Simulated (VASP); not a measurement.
# YbRh2 (Fd-3m) in VASP: single point with LDA

Aim: the single point of YbRh2 with LDA.

Program: VASP 6.6.1. These are calculated values, not measurements. Logs are shortened: lines on timing, memory, paths and dates and some standing lists are left out, and cuts for length are marked.

### Step 1. Starting point

The structure is cubic, space group Fd-3m (No. 227). Conventional cell: a = 7.432 Å, b = 7.432 Å, c = 7.432 Å, α = 90.00°, β = 90.00°, γ = 90.00°. Yb (site symmetry -43m) is surrounded by 12 Rh at 3.08 Å and 4 Yb at 3.22 Å. Around Rh (site symmetry -3m) lie 6 Rh at 2.63 Å.

### Step 2. Single point, LDA

Input file INCAR:

```
SYSTEM = YbRh2
ALGO = Normal
EDIFF = 1E-7
ENCUT = 520
GGA = CA
ISIF = 2
ISMEAR = -1
LASPH = .TRUE.
LCHARG = .TRUE.
LELF = .TRUE.
LREAL = .FALSE.
LVHAR = .TRUE.
LWAVE = .FALSE.
NBANDS = 63
NELM = 60
PREC = Accurate
SIGMA = 0.05
```

Input file KPOINTS:

```
k-points
0
G
  5 5 5
  0 0 0
```

Input file POSCAR:

```
YbRh2
1.0
    0.0000000000      3.7160000000      3.7160000000
    3.7160000000      0.0000000000      3.7160000000
    3.7160000000      3.7160000000      0.0000000000
Yb Rh
2 4
Direct
    0.0000000000      0.0000000000      0.0000000000
    0.2500000000      0.2500000000      0.2500000000
    0.6250000000      0.6250000000      0.6250000000
    0.1250000000      0.6250000000      0.6250000000
    0.6250000000      0.6250000000      0.1250000000
    0.6250000000      0.1250000000      0.6250000000
```

Potentials or basis: VASP PAW PBE potentials, release 64 (Yb, Rh_pv).

Launch:

```
$ cat potpaw_PBE.64/Yb/POTCAR potpaw_PBE.64/Rh_pv/POTCAR > POTCAR
$ mpirun -np 1 vasp_std > vasp.out
```

OUTCAR:

```text
SYSTEM = YbRh2
   EDIFF = 1E-7
   ENCUT = 520
   GGA = CA
   ISIF = 2
   ISMEAR = -1
   LASPH = .TRUE.
   LREAL = .FALSE.
   NELM = 60
   PREC = Accurate

 ion  position               nearest neighbor table
   1  0.000  0.000  0.000-   4 3.08   5 3.08   6 3.08   3 3.08   4 3.08   5 3.08   3 3.08   4 3.08
                             6 3.08   3 3.08   5 3.08   6 3.08   2 3.22   2 3.22   2 3.22   2 3.22
   2  0.250  0.250  0.250-   4 3.08   5 3.08   6 3.08   3 3.08   4 3.08   6 3.08   3 3.08   4 3.08
                             5 3.08   3 3.08   5 3.08   6 3.08   1 3.22   1 3.22   1 3.22   1 3.22
   3  0.625  0.625  0.625-   4 2.63   5 2.63   6 2.63   5 2.63   6 2.63   4 2.63   1 3.08   2 3.08
                             1 3.08   2 3.08   1 3.08   2 3.08
   4  0.125  0.625  0.625-   3 2.63   5 2.63   6 2.63   3 2.63   5 2.63   6 2.63   1 3.08   2 3.08
                             2 3.08   1 3.08   2 3.08   1 3.08
   5  0.625  0.625  0.125-   3 2.63   3 2.63   4 2.63   6 2.63   6 2.63   4 2.63   1 3.08   2 3.08
                             1 3.08   2 3.08   1 3.08   2 3.08
   6  0.625  0.125  0.625-   3 2.63   5 2.63   3 2.63   4 2.63   5 2.63   4 2.63   1 3.08   2 3.08
                             1 3.08   2 3.08   1 3.08   2 3.08

  LATTYP: Found a face centered cubic cell.
 ALAT       =     7.4320000000

  Lattice vectors:

 A1 = (   0.0000000000,   3.7160000000,   3.7160000000)
 A2 = (   3.7160000000,   0.0000000000,   3.7160000000)
 A3 = (   3.7160000000,   3.7160000000,   0.0000000000)

Analysis of symmetry for initial positions (statically):
=====================================================================
 Subroutine PRICEL returns:
 Original cell was already a primitive cell.

 Routine SETGRP: Setting up the symmetry group for a
 face centered cubic supercell.

 Subroutine GETGRP returns: Found 48 space group operations
 (whereof 24 operations were pure point group operations)
 out of a pool of 48 trial point group operations.

The static configuration has the point symmetry T_d .
 The point group associated with its full space group is O_h .

Analysis of symmetry for dynamics (positions and initial velocities):
=====================================================================
 Subroutine PRICEL returns:
 Original cell was already a primitive cell.

 Routine SETGRP: Setting up the symmetry group for a
 face centered cubic supercell.

 Subroutine GETGRP returns: Found 48 space group operations
 (whereof 24 operations were pure point group operations)
 out of a pool of 48 trial point group operations.

The dynamic configuration has the point symmetry T_d .
 The point group associated with its full space group is O_h .

 Subroutine INISYM returns: Found 48 space group operations
 (whereof 24 operations are pure point group operations),
 and found     1 'primitive' translations

----------------------------------------------------------------------------------------

                                     Primitive cell

  volume of cell :     102.6259

  direct lattice vectors                    reciprocal lattice vectors
     0.000000000  3.716000000  3.716000000    -0.134553283  0.134553283  0.134553283
     3.716000000  0.000000000  3.716000000     0.134553283 -0.134553283  0.134553283
     3.716000000  3.716000000  0.000000000     0.134553283  0.134553283 -0.134553283

  length of vectors
     5.255217598  5.255217598  5.255217598     0.233053123  0.233053123  0.233053123

  position of ions in fractional coordinates (direct lattice)
     0.000000000  0.000000000  0.000000000
     0.250000000  0.250000000  0.250000000
     0.625000000  0.625000000  0.625000000
     0.125000000  0.625000000  0.625000000
     0.625000000  0.625000000  0.125000000
     0.625000000  0.125000000  0.625000000

  ion indices of the primitive-cell ions
   primitive index   ion index
                 1           1
                 2           2
                 3           3
                 4           4
                 5           5
                 6           6

----------------------------------------------------------------------------------------

 KPOINTS: k-points

Automatic generation of k-mesh.
 Grid dimensions read from file:
 generate k-points for:    5    5    5

 Generating k-lattice:

  Cartesian coordinates                     Fractional coordinates (reciprocal lattice)
    -0.026910657  0.026910657  0.026910657     0.200000000  0.000000000  0.000000000
     0.026910657 -0.026910657  0.026910657     0.000000000  0.200000000  0.000000000
     0.026910657  0.026910657 -0.026910657     0.000000000  0.000000000  0.200000000

  Length of vectors
     0.046610625  0.046610625  0.046610625

  Shift w.r.t. Gamma in fractional coordinates (k-lattice)
     0.000000000  0.000000000  0.000000000

 Subroutine IBZKPT returns following result:
 ===========================================

 Found     10 irreducible k-points:

 Following reciprocal coordinates:
            Coordinates               Weight
  0.000000  0.000000  0.000000      1.000000
  0.200000  0.000000  0.000000      8.000000
  0.400000  0.000000  0.000000      8.000000
  0.200000  0.200000  0.000000      6.000000
  0.400000  0.200000  0.000000     24.000000
 -0.400000  0.200000  0.000000     24.000000
 -0.200000  0.200000  0.000000     12.000000
  0.400000  0.400000  0.000000      6.000000
 -0.400000  0.400000  0.000000     12.000000
 -0.400000  0.400000  0.200000     24.000000
   k-points           NKPTS =     10   k-points in BZ     NKDIM =     10   number of bands    NBANDS=     63
   number of dos      NEDOS =    301   number of ions     NIONS =      6
   total plane-waves  NPLWV =  64000
   dimension x,y,z NGX =    40 NGY =   40 NGZ =   40
   dimension x,y,z NGXF=    80 NGYF=   80 NGZF=   80
   ions per type =               2   4
   NGX,Y,Z   is equivalent  to a cutoff of  12.65, 12.65, 12.65 a.u.
   NGXF,Y,Z  is equivalent  to a cutoff of  25.31, 25.31, 25.31 a.u.
 SYSTEM =  YbRh2
   PREC   = accura    normal or accurate (medium, high low for compatibility)
   ISTART =      0    job   : 0-new  1-cont  2-samecut
   ICHARG =      2    charge: 1-file 2-atom 10-const
   ISPIN  =      1    spin polarized calculation?
   LNONCOLLINEAR =      F non collinear calculations
   LSORBIT =      F    spin-orbit coupling
   LASPH  =      T    aspherical Exc in radial PAW
   ENCUT  =  520.0 eV  38.22 Ry    6.18 a.u.   9.77  9.77  9.77*2*pi/ulx,y,z
   NELM   =     60;   NELMIN=  2; NELMDL= -5     # of ELM steps
   EDIFF  = 0.1E-06   stopping-criterion for ELM
   LREAL  =      F    real-space projection
   EDIFFG = 0.1E-05   stopping-criterion for IOM
   NSW    =      0    number of steps for IOM
   IBRION =     -1    ionic relax: 0-MD 1-quasi-New 2-CG
   NFREE  =      0    steps in history (QN), initial steepest desc. (CG)
   ISIF   =      2    stress and relaxation
   ISYM   =      2    0-nonsym 1-usesym 2-fastsym
   POTIM  = 0.5000    time-step for ionic-motion
   TEBEG  =    0.0;   TEEND  =   0.0 temperature during run
   PSTRESS=    0.0 pullay stress
   NELECT =     108.0000    total number of electrons
   NUPDOWN=      -1.0000    fix difference up-down
   EMIN   =  10.00;   EMAX   =-10.00  energy-range for DOS
   EFERMI =   0.00;   METHOD = LEGACY
   ISMEAR =    -1;   SIGMA  =   0.05  broadening in eV -4-tet -1-fermi 0-gaus
   EFERMI_NEDOS =   21; number of points for ismear=-14 and -15
   IALGO  =     38    algorithm
   IMIX   =      4    mixing-type and parameters
     AMIX     =   0.40;   BMIX     =  1.00
     AMIX_MAG =   1.60;   BMIX_MAG =  1.00
  volume/ion in A,a.u.               =      17.10       115.43
  Fermi-wavevector in a.u.,A,eV,Ry     =   1.665190  3.146752 37.727006  2.772857
  Thomas-Fermi vector in A             =   2.751603
   LORBIT       =      0    0 simple, 1 ext, 2 COOP (PROOUT), +10 PAW based schemes
   GGA     = CA    functional components
   LHFCALC =     F    Hartree Fock is set to
   AEXX    =    0.0000 exact exchange contribution
   IVDW    =     0    specifies the selected vdW correction
   LEPSILON=     F    determine dielectric tensor
   LRPA    =     F    only Hartree local field effects (RPA)
 non-spin polarized calculation
  energy-cutoff  :      520.00
  volume of cell :      102.63
 maximum number of plane-waves:      2782
   NGX = 19   NGY = 19   NGZ = 19

 number of electron     108.0000004 magnetization

 Free energy of the ion-electron system (eV)
  ---------------------------------------------------
  ext. energy  EPLUGINS =         0.00000000
  ---------------------------------------------------
  free energy    TOTEN  =       -46.72595447 eV

  energy without entropy =      -46.59983507  energy(sigma->0) =      -46.66289477

 E-fermi :   6.9600     XC(G=0): -13.1939

 val. band max:        6.9486694787   @ k =  -0.4000   0.4000   0.0000
 cond. band min:       7.1924464674   @ k =   0.2000   0.0000   0.0000
 fundamental gap:      0.2437769888
 Fermi energy:         6.9599615825

 k-point     1 :       0.0000    0.0000    0.0000
  band No.  band energies     occupation
      1     -43.8648      2.00000
      2     -43.7914      2.00000
      3     -39.5062      2.00000
      4     -39.0254      2.00000
      5     -39.0254      2.00000
      6     -39.0254      2.00000
[... 55 lines left out ...]
     62      10.7069      0.00000
     63      10.7069      0.00000

 k-point     2 :       0.2000    0.0000    0.0000
  band No.  band energies     occupation
      1     -43.8602      2.00000
      2     -43.7965      2.00000
      3     -39.4605      2.00000
      4     -39.0195      2.00000
      5     -39.0061      2.00000
      6     -39.0061      2.00000
[... 55 lines left out ...]
     62      10.4668      0.00000
     63      10.4668      0.00000

 k-point     3 :       0.4000    0.0000    0.0000
  band No.  band energies     occupation
      1     -43.8501      2.00000
      2     -43.8073      2.00000
      3     -39.3735      2.00000
      4     -38.9983      2.00000
      5     -38.9748      2.00000
      6     -38.9748      2.00000
[... 451 lines left out ...]
     62      11.0447      0.00000
     63      11.1400      0.00000

 k-point    10 :      -0.4000    0.4000    0.2000
  band No.  band energies     occupation
      1     -43.8383      2.00000
      2     -43.8195      2.00000
      3     -39.2669      2.00000
      4     -39.1160      2.00000
      5     -38.9107      2.00000
      6     -38.9077      2.00000
[... 55 lines left out ...]
     62      10.4345      0.00000
     63      11.5048      0.00000

------------------------ aborting loop because EDIFF is reached ----------------------------------------

  FORCE on cell =-STRESS in cart. coord.  units (eV):
  Direction    XX          YY          ZZ          XY          YZ          ZX
  --------------------------------------------------------------------------------------
  -------------------------------------------------------------------------------------
  Total       -3.7788177     -3.7788177     -3.7788177     -0.0000000     -0.0000000      0.0000000
  in kB      -58.9942123    -58.9942123    -58.9942123     -0.0000000     -0.0000000      0.0000000
  external PRESSURE =     -58.9942123 kB  Pullay stress =       0.0000000 kB

 VOLUME and BASIS-vectors are now :
 -----------------------------------------------------------------------------
  energy-cutoff  :      520.00
  volume of cell :      102.63
      direct lattice vectors                 reciprocal lattice vectors
     0.000000000  3.716000000  3.716000000    -0.134553283  0.134553283  0.134553283
     3.716000000  0.000000000  3.716000000     0.134553283 -0.134553283  0.134553283
     3.716000000  3.716000000  0.000000000     0.134553283  0.134553283 -0.134553283

 POSITION                                       TOTAL-FORCE (eV/Angst)
 -----------------------------------------------------------------------------------
      0.00000      0.00000      0.00000        -0.000000     -0.000000     -0.000000
      1.85800      1.85800      1.85800         0.000000      0.000000      0.000000
      4.64500      4.64500      4.64500        -0.000000      0.000000      0.000000
      4.64500      2.78700      2.78700        -0.000000     -0.000000      0.000000
      2.78700      2.78700      4.64500        -0.000000     -0.000000      0.000000
      2.78700      4.64500      2.78700        -0.000000      0.000000      0.000000
 -----------------------------------------------------------------------------------
    total drift:                               -0.000000      0.000000      0.000000

  FREE ENERGIE OF THE ION-ELECTRON SYSTEM (eV)
  ---------------------------------------------------
  free  energy   TOTEN  =       -46.7259544732 eV

  energy  without entropy=      -46.5998350686  energy(sigma->0) =      -46.66289477
```

Run time: 4.6 min. Hardware: 1 thread of AMD EPYC 7R13 (Zen 3), shared host; peak memory 0.2 GiB.

What came out:

- Free energy: -46.7260 eV
- Pressure: -5.9 GPa
- Band gap on the k mesh: none (metal or under the smearing width)

Caveat: the PAW data sets were made with another functional, which shifts forces and pressure a little; without U or exact exchange the f levels are misplaced, which can shift volumes.
